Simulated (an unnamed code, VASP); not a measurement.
# Cross-check of Sn24HO48 (start site: H_i (bond centre, by O)) between VASP and the unnamed code

Aim: how closely do two programs agree when they are given the same cell, functional and k mesh? Of the first pair: The structure shown is the start of the unnamed-code relaxation below; VASP solves that cell, so the two are compared at the walk's first step.

Calculated with the unnamed code; plane waves, with VASP 6.6.1 beside it; r2SCAN.

### 1. The starting structure

The cell holds 73 atoms: 24 Sn, 48 O and 1 H. Its edges and angles: a = 9.516 Å, b = 9.516 Å, c = 9.602 Å, α = 90.0°, β = 90.0°, γ = 90.0°. It derives from SnO2 (SnO2 (P4_2/mnm)). Nearest the centre at fractional (0.326, 0.674, 0.500): H73 at 0.05 Å, O42 at 1.01 Å, Sn9 at 1.06 Å, O47 at 2.26 Å, O44 at 2.27 Å, O48 at 2.28 Å, O43 at 2.28 Å, Sn22 at 2.80 Å.

### 2. The unnamed code: relaxation, r2SCAN

The unnamed code runs on its PAW soft_1 files.

The two programs are compared at the cell with which this relaxation starts, whose forces are those of its first step.

input.yaml reads:

```yaml
crystal:
  lattice:
    - [9.51550307, 0.0, 0.0]
    - [0.0, 9.51550307, 0.0]
    - [0.0, 0.0, 9.60204439]
  atoms:
    - { symbol: Sn, position: [0.25, 0.25, 0.16666667] }
    - { symbol: Sn, position: [0.0, 0.0, 0.0] }
    - { symbol: O, position: [0.09702862, 0.40297138, 0.16666667] }
    - { symbol: O, position: [0.40297138, 0.09702862, 0.16666667] }
    - { symbol: O, position: [0.15297138, 0.15297138, 0.0] }
    - { symbol: O, position: [0.34702862, 0.34702862, 0.0] }
    - { symbol: Sn, position: [0.25, 0.25, 0.5] }
    - { symbol: Sn, position: [0.0, 0.0, 0.33333333] }
    - { symbol: O, position: [0.09702862, 0.40297138, 0.5] }
    - { symbol: O, position: [0.40297138, 0.09702862, 0.5] }
    - { symbol: O, position: [0.15297138, 0.15297138, 0.33333333] }
    - { symbol: O, position: [0.34702862, 0.34702862, 0.33333333] }
    - { symbol: Sn, position: [0.25, 0.25, 0.83333333] }
    - { symbol: Sn, position: [0.0, 0.0, 0.66666667] }
    - { symbol: O, position: [0.09702862, 0.40297138, 0.83333333] }
    - { symbol: O, position: [0.40297138, 0.09702862, 0.83333333] }
    - { symbol: O, position: [0.15297138, 0.15297138, 0.66666667] }
    - { symbol: O, position: [0.34702862, 0.34702862, 0.66666667] }
    - { symbol: Sn, position: [0.25, 0.75, 0.16666667] }
    - { symbol: Sn, position: [0.0, 0.5, 0.0] }
    - { symbol: O, position: [0.09702862, 0.90297138, 0.16666667] }
    - { symbol: O, position: [0.40297138, 0.59702862, 0.16666667] }
    - { symbol: O, position: [0.15297138, 0.65297138, 0.0] }
    - { symbol: O, position: [0.34702862, 0.84702862, 0.0] }
    - { symbol: Sn, position: [0.25, 0.75, 0.5] }
    - { symbol: Sn, position: [0.0, 0.5, 0.33333333] }
    - { symbol: O, position: [0.09702862, 0.90297138, 0.5] }
    - { symbol: O, position: [0.40297138, 0.59702862, 0.5] }
    - { symbol: O, position: [0.15297138, 0.65297138, 0.33333333] }
    - { symbol: O, position: [0.34702862, 0.84702862, 0.33333333] }
    - { symbol: Sn, position: [0.25, 0.75, 0.83333333] }
    - { symbol: Sn, position: [0.0, 0.5, 0.66666667] }
    - { symbol: O, position: [0.09702862, 0.90297138, 0.83333333] }
    - { symbol: O, position: [0.40297138, 0.59702862, 0.83333333] }
    - { symbol: O, position: [0.15297138, 0.65297138, 0.66666667] }
    - { symbol: O, position: [0.34702862, 0.84702862, 0.66666667] }
    - { symbol: Sn, position: [0.75, 0.25, 0.16666667] }
    - { symbol: Sn, position: [0.5, 0.0, 0.0] }
    - { symbol: O, position: [0.59702862, 0.40297138, 0.16666667] }
    - { symbol: O, position: [0.90297138, 0.09702862, 0.16666667] }
    - { symbol: O, position: [0.65297138, 0.15297138, 0.0] }
    - { symbol: O, position: [0.84702862, 0.34702862, 0.0] }
    - { symbol: Sn, position: [0.75, 0.25, 0.5] }
    - { symbol: Sn, position: [0.5, 0.0, 0.33333333] }
    - { symbol: O, position: [0.59702862, 0.40297138, 0.5] }
    - { symbol: O, position: [0.90297138, 0.09702862, 0.5] }
    - { symbol: O, position: [0.65297138, 0.15297138, 0.33333333] }
    - { symbol: O, position: [0.84702862, 0.34702862, 0.33333333] }
    - { symbol: Sn, position: [0.75, 0.25, 0.83333333] }
    - { symbol: Sn, position: [0.5, 0.0, 0.66666667] }
    - { symbol: O, position: [0.59702862, 0.40297138, 0.83333333] }
    - { symbol: O, position: [0.90297138, 0.09702862, 0.83333333] }
    - { symbol: O, position: [0.65297138, 0.15297138, 0.66666667] }
    - { symbol: O, position: [0.84702862, 0.34702862, 0.66666667] }
    - { symbol: Sn, position: [0.75, 0.75, 0.16666667] }
    - { symbol: Sn, position: [0.5, 0.5, 0.0] }
    - { symbol: O, position: [0.59702862, 0.90297138, 0.16666667] }
    - { symbol: O, position: [0.90297138, 0.59702862, 0.16666667] }
    - { symbol: O, position: [0.65297138, 0.65297138, 0.0] }
    - { symbol: O, position: [0.84702862, 0.84702862, 0.0] }
    - { symbol: Sn, position: [0.75, 0.75, 0.5] }
    - { symbol: Sn, position: [0.5, 0.5, 0.33333333] }
    - { symbol: O, position: [0.59702862, 0.90297138, 0.5] }
    - { symbol: O, position: [0.90297138, 0.59702862, 0.5] }
    - { symbol: O, position: [0.65297138, 0.65297138, 0.33333333] }
    - { symbol: O, position: [0.84702862, 0.84702862, 0.33333333] }
    - { symbol: Sn, position: [0.75, 0.75, 0.83333333] }
    - { symbol: Sn, position: [0.5, 0.5, 0.66666667] }
    - { symbol: O, position: [0.59702862, 0.90297138, 0.83333333] }
    - { symbol: O, position: [0.90297138, 0.59702862, 0.83333333] }
    - { symbol: O, position: [0.65297138, 0.65297138, 0.66666667] }
    - { symbol: O, position: [0.84702862, 0.84702862, 0.66666667] }
    - { symbol: H, position: [0.326493, 0.673507, 0.5] }
  host:
    repeats: [2, 2, 3]
    atoms:
      - { symbol: Sn, position: [0.5, 0.5, 0.5] }
      - { symbol: Sn, position: [0.0, 0.0, 0.0] }
      - { symbol: O, position: [0.19405723, 0.80594277, 0.5] }
      - { symbol: O, position: [0.80594277, 0.19405723, 0.5] }
      - { symbol: O, position: [0.30594277, 0.30594277, 0.0] }
      - { symbol: O, position: [0.69405723, 0.69405723, 0.0] }
basis:
  ecutwfc: 500
  xc_grid: 2
hamiltonian:
  xc: r2scan
  pseudopotentials: { kind: paw, paw: { folder: soft_1 } }
kpoints:
  mp_grid: { grid: [1, 1, 1], shift: [0.25, 0.25, 0.25] }
magnetization:
  spin_polarized: true
  initial_magnetization: 1
  spin_locking: { lock_magnetization: hard }
scf:
  occupations: { method: fixed }
  max_iter: 60
output:
  forces: true
  charged_corrections:
    epsilon: [4.6, 4.6, 4.91]
    static_epsilon: [13.48, 13.48, 10.42]
    defect_position: [0.326493, 0.673507, 0.5]
relax:
  f_tol: 0.02
  max_steps: 80
  random_displacement: { amplitude: 0.05, seed: 5343 }
checkpoint:
  write: "../q0_M1.relax.run"
  compress: false
  write_wavefunctions: true
  write_every: 100000
```

Command:

```sh
$ dft run input.yaml --threads 8 --pin off --max-ram 15073MiB --backend cpu --events-out ev --progress --plain --runs-dir out
```

Numbers of over 12 decimals in the logs are rounded to 6 here.

The program printed:

```text
Warning: This run holds its total moment fixed (magnetization.spin_locking.lock_magnetization: hard) and mixes its density by anderson or broyden (scf.mixing.algorithm, typed or taken by auto). Slabs with a fixed moment have converged under broyden above another state at the same moment, at the default mixing steps and at smaller ones, and under scf.lower_state_search: standard, light or off a state that such a mixer [...]
Engine: dft, aarch64-unknown-linux-gnu
Pseudopotentials: kind: paw
Pseudopotential: Sn, paw, valence charge 14, recommended cutoff 500 eV (meta_gga), soft_1/Sn.paw
Pseudopotential: O, paw, valence charge 6, recommended cutoff 500 eV (meta_gga), soft_1/O.paw
Pseudopotential: H, paw, valence charge 1, recommended cutoff 500 eV (meta_gga), soft_1/H.paw
Functional definition: r2SCAN
  parameter k0 = 0.174
  parameter k1 = 0.065
  parameter a1 = 4.9479
  exchange = r2scan_x(k0 = k0, k1 = k1, a1 = a1)
  correlation = r2scan_c
Crystal: 73 atoms, lattice volume = 869.415 Å³
Basis set: ecut = 500 eV, 22119 PW (Γ), exchange–correlation on 144×144×144 points (8 copies of the dense FFT grid, shifted against one another)
Bands: 386, of which v1, the nominal top of the filled ones, is band 313 counted from 1 (312 counted from 0)
Symmetry: 1 space group operations
k-points: 1
Non-local potential: Sn, projectors of the file, l = 0: 2, l = 1: 2, l = 2: 2, l = 3: 1
Non-local potential: O, projectors of the file, l = 0: 2, l = 1: 2, l = 2: 1
Non-local potential: H, projectors of the file, l = 0: 2, l = 1: 1
PAW form: soft (Blöchl's): semilocal exchange-correlation on the pseudo side does not see the compensation charge
PAW frozen core: Sn, regenerated for the run's functional (the file was generated under x = pbe(κ = 0.804, μ = 0.219515), c = pbe(β = 0.066725))
PAW frozen core: O, regenerated for the run's functional (the file was generated under x = pbe(κ = 0.804, μ = 0.219515), c = pbe(β = 0.066725))
PAW one-centre angular grid: Sn, 590 points (default); XC on 160 Gauss nodes
PAW one-centre angular grid: O, 302 points (default); XC on 160 Gauss nodes
PAW one-centre angular grid: H, 302 points (default); XC on 160 Gauss nodes
Initial density: superposition of atomic densities (chi_scale 0.1, normalization cell, long waves kept (reshape's long-wave potential 0.06 eV rms))
Starting moments: Σ|m| = 1 μB on 73 of 73 sites
Initial wavefunctions: pseudopotential atomic-orbital guess
Functional: x = r2scan, c = r2scan; τ floored in thin density (d = 2e-4 eV/Å³)
SCF iter   1: F=—  HF=-172233.924250 eV  |F-HF|=—  |Δ(HF+E_count)|=         —  Δρ=4.27e-2 (↑4.18e-2 ↓4.27e-2)  dr2=4.96e1  dr2_τ=1.60e0  dr2_m=1.77e-2  M=1.000 μB ∫|m|=1.012 μB  β_m=1.20  ethr=3.10e-3  ⟨swp⟩=5.0  Hψ=2934  notcnv=0  defer=138
preconditioner: auto → Resta (q_TF=auto, 2.582 Å⁻¹)  ε∞=3.2  [insulator: Δε(μ)=1.107 eV  Ē_g=21.242 eV  n_scr=250 (ndim 8)  ℏωp=31.5 eV  f_vac=0.000  ε∞_Penn≈3.2]
spin=Collinear: Resta preconditioning applied to the charge; magnetization (m = ρ↑ − ρ↓) channel mixes plain (no charge-response kernel on spin).
SCF iter   2: F=—  HF=-172229.935998 eV  |F-HF|=—  |Δ(HF+E_count)|=    3.99e0  Δρ=2.74e-2 (↑2.74e-2 ↓2.73e-2)  dr2=1.86e1  dr2_τ=1.34e-1  dr2_m=9.02e-4  M=1.000 μB ∫|m|=1.067 μB  β_m=1.20  ethr=3.10e-3  ⟨swp⟩=3.0  Hψ=1468  notcnv=0  defer=139  κ⁻¹=1.0e0(r=1)
SCF iter   3: F=—  HF=-172230.181048 eV  |F-HF|=—  |Δ(HF+E_count)|=   2.45e-1  Δρ=1.38e-2 (↑1.36e-2 ↓1.38e-2)  dr2=3.35e0  dr2_τ=4.56e-2  dr2_m=9.15e-4  M=1.000 μB ∫|m|=1.092 μB  β_m=1.20  ethr=2.98e-3  ⟨swp⟩=2.0  Hψ=931  notcnv=0  defer=139  κ⁻¹=8.6e-2(r=2)
SCF iter   4: F=—  HF=-172230.500603 eV  |F-HF|=—  |Δ(HF+E_count)|=   3.20e-1  Δρ=6.57e-3 (↑6.57e-3 ↓6.52e-3)  dr2=6.20e-1  dr2_τ=1.68e-2  dr2_m=1.41e-4  M=1.000 μB ∫|m|=1.088 μB  β_m=1.20  ethr=5.36e-4  ⟨swp⟩=2.5  Hψ=1264  notcnv=0  defer=143  κ⁻¹=1.3e-2(r=3)
SCF iter   5: F=—  HF=-172230.590331 eV  |F-HF|=—  |Δ(HF+E_count)|=   8.97e-2  Δρ=1.33e-3 (↑1.30e-3 ↓1.33e-3)  dr2=3.81e-2  dr2_τ=8.08e-4  dr2_m=5.38e-4  M=1.000 μB ∫|m|=1.085 μB  β_m=1.20  ethr=9.92e-5  ⟨swp⟩=2.5  Hψ=1195  notcnv=0  defer=143  κ⁻¹=9.2e-4(r=4)
SCF iter   6: F=—  HF=-172230.607514 eV  |F-HF|=—  |Δ(HF+E_count)|=   1.72e-2  Δρ=8.22e-4 (↑7.68e-4 ↓8.22e-4)  dr2=1.04e-2  dr2_τ=2.93e-4  dr2_m=4.23e-5  M=1.000 μB ∫|m|=1.087 μB  β_m=1.20  ethr=6.09e-6  ⟨swp⟩=2.5  Hψ=1264  notcnv=0  defer=143  κ⁻¹=1.4e-4(r=5)
[...]
--- Relaxed structure (13 steps of the walk, 13 accepted, 0 SCFs on fresh bases) ---
  F+E_penalty+E_count = -172245.86336513 eV   max|allowed force component| = 8.822e-3 eV/Å
  atoms:
    - { symbol: Sn, position: [0.250298, 0.251892, 0.166925] }
    - { symbol: Sn, position: [0.00256801, -0.000696198, 0.000498873] }
    - { symbol: O, position: [0.099926, 0.407224, 0.167752] }
    - { symbol: O, position: [0.402430, 0.098193, 0.167848] }
    - { symbol: O, position: [0.152580, 0.155125, 0.0003906] }
    - { symbol: O, position: [0.348603, 0.348331, 0.00065098] }
    - { symbol: Sn, position: [0.249210, 0.244728, 0.500510] }
    - { symbol: Sn, position: [-0.00356498, 0.00386573, 0.332133] }
    - { symbol: O, position: [0.109328, 0.412621, 0.500481] }
    - { symbol: O, position: [0.402291, 0.095272, 0.500517] }
    - { symbol: O, position: [0.150438, 0.155898, 0.332844] }
    - { symbol: O, position: [0.349686, 0.347239, 0.335745] }
    - { symbol: Sn, position: [0.250316, 0.251897, 0.834106] }
    - { symbol: Sn, position: [-0.00357355, 0.00388194, 0.668872] }
    - { symbol: O, position: [0.099970, 0.407249, 0.833269] }
    - { symbol: O, position: [0.402423, 0.098166, 0.833183] }
    - { symbol: O, position: [0.150414, 0.155918, 0.667934] }
    - { symbol: O, position: [0.349704, 0.347188, 0.665573] }
    - { symbol: Sn, position: [0.251094, 0.751637, 0.167565] }
    - { symbol: Sn, position: [0.000924645, 0.502615, 0.000482075] }
    - { symbol: O, position: [0.098905, 0.905352, 0.168806] }
    - { symbol: O, position: [0.402555, 0.596327, 0.169187] }
    - { symbol: O, position: [0.153501, 0.655520, 0.00038007] }
    - { symbol: O, position: [0.349246, 0.847283, 0.000649257] }
    - { symbol: Sn, position: [0.242872, 0.766777, 0.500534] }
    - { symbol: Sn, position: [0.00109256, 0.503032, 0.333562] }
    - { symbol: O, position: [0.093716, 0.912922, 0.500496] }
    - { symbol: O, position: [0.381014, 0.583918, 0.500467] }
    - { symbol: O, position: [0.152268, 0.658680, 0.336113] }
    - { symbol: O, position: [0.350944, 0.847018, 0.335381] }
    - { symbol: Sn, position: [0.251094, 0.751661, 0.833463] }
    - { symbol: Sn, position: [0.00113411, 0.503018, 0.667407] }
    - { symbol: O, position: [0.098917, 0.905367, 0.832190] }
    - { symbol: O, position: [0.402522, 0.596317, 0.831805] }
    - { symbol: O, position: [0.152271, 0.658705, 0.664675] }
    - { symbol: O, position: [0.350940, 0.847022, 0.665893] }
    - { symbol: Sn, position: [0.752827, 0.250883, 0.166083] }
    - { symbol: Sn, position: [0.500273, 0.00248742, 0.000497145] }
[...]
- { symbol: Sn, position: [0.751177, 0.252669, 0.500506] }
    - { symbol: Sn, position: [0.502673, 0.00218778, 0.333354] }
[...]
- { symbol: Sn, position: [0.752821, 0.250907, 0.834911] }
    - { symbol: Sn, position: [0.502683, 0.00217573, 0.667645] }
[...]
- { symbol: Sn, position: [0.749692, 0.751600, 0.166803] }
    - { symbol: Sn, position: [0.498761, 0.502932, 0.000484408] }
[...]
- { symbol: Sn, position: [0.750847, 0.751872, 0.500479] }
    - { symbol: Sn, position: [0.506771, 0.494932, 0.327910] }
    - { symbol: O, position: [0.599653, 0.905978, 0.500479] }
    - { symbol: O, position: [0.902159, 0.597434, 0.500480] }
    - { symbol: O, position: [0.648032, 0.655777, 0.335563] }
    - { symbol: O, position: [0.847376, 0.847616, 0.333709] }
    - { symbol: Sn, position: [0.749690, 0.751584, 0.834122] }
    - { symbol: Sn, position: [0.506659, 0.494934, 0.673054] }
    - { symbol: O, position: [0.598376, 0.905278, 0.833978] }
    - { symbol: O, position: [0.901864, 0.598362, 0.833422] }
    - { symbol: O, position: [0.647934, 0.655804, 0.665042] }
    - { symbol: O, position: [0.847369, 0.847628, 0.667482] }
    - { symbol: H, position: [0.300406, 0.518992, 0.500007] }
```

Wall time 12 min (8 threads of Arm Neoverse N1, shared host); peak memory 5 GiB.

(Part 1 of 2 ends here.)

[Lines on the potential files, build, host, timing and source positions are cut from VASP's logs without a mark.]

[Logs are printed without paths, hosts, clocks, repeated set-up lines and the standing remarks that a program may print on its own settings, such as how far it seeks lower states.]

[Hosts, paths, dates, database ids (printed as entryN), source tags and the programs' standing remarks are cut or masked in the printed files.]

[VASP runs that did not converge can be left out without a line of their own.]
